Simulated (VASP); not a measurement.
NbPd3, 4 atoms in the cell. Symmetry: I4/mmm, No. 139, tetragonal system. The conventional cell has a = 3.950 Å, b = 3.950 Å, c = 8.025 Å, α = 90.00°, β = 90.00°, γ = 90.00°. Nb (site symmetry 4/mmm) is surrounded by 12 Pd at 2.79 to 2.82 Å. Pd (site symmetry -4m2) has 8 Pd at 2.79 to 2.82 Å and 4 Nb at 2.82 Å as nearest neighbours. Pd (site symmetry 4/mmm) is surrounded by 4 Nb at 2.79 Å and 8 Pd at 2.82 Å. 

- Program: VASP 6.6.1
- Task: single point
- Functional: PBE
- Potentials or basis: VASP PAW PBE potentials, release 64 (Nb_sv, Pd)
- Cutoff: 520 eV
- k mesh: 11 × 11 × 11
- Occupations: fermi-dirac, width 0.1 eV
- Spin: no spin polarisation
- Dipole correction: no
- Further INCAR settings: ALGO = Fast; EDIFF = 1e-06; NBANDS = 30

Potentials or basis: VASP PAW PBE potentials, release 64 (Nb_sv, Pd).

Command:

```console
$ cat potpaw_PBE.64/Nb_sv/POTCAR potpaw_PBE.64/Pd/POTCAR > POTCAR
$ mpirun -np 1 vasp_std > vasp.out
```

Hardware: 1 thread of Intel(R) Xeon(R) Platinum 8488C (Sapphire Rapids) (shared host).

**Question.** Estimate the wall time of this run.

**Answer.** Wall time 7.9 min on 1 thread of Intel(R) Xeon(R) Platinum 8488C (Sapphire Rapids), on a shared host, peak memory 0.35 GiB. Counts: scf iterations 20, k points 126.
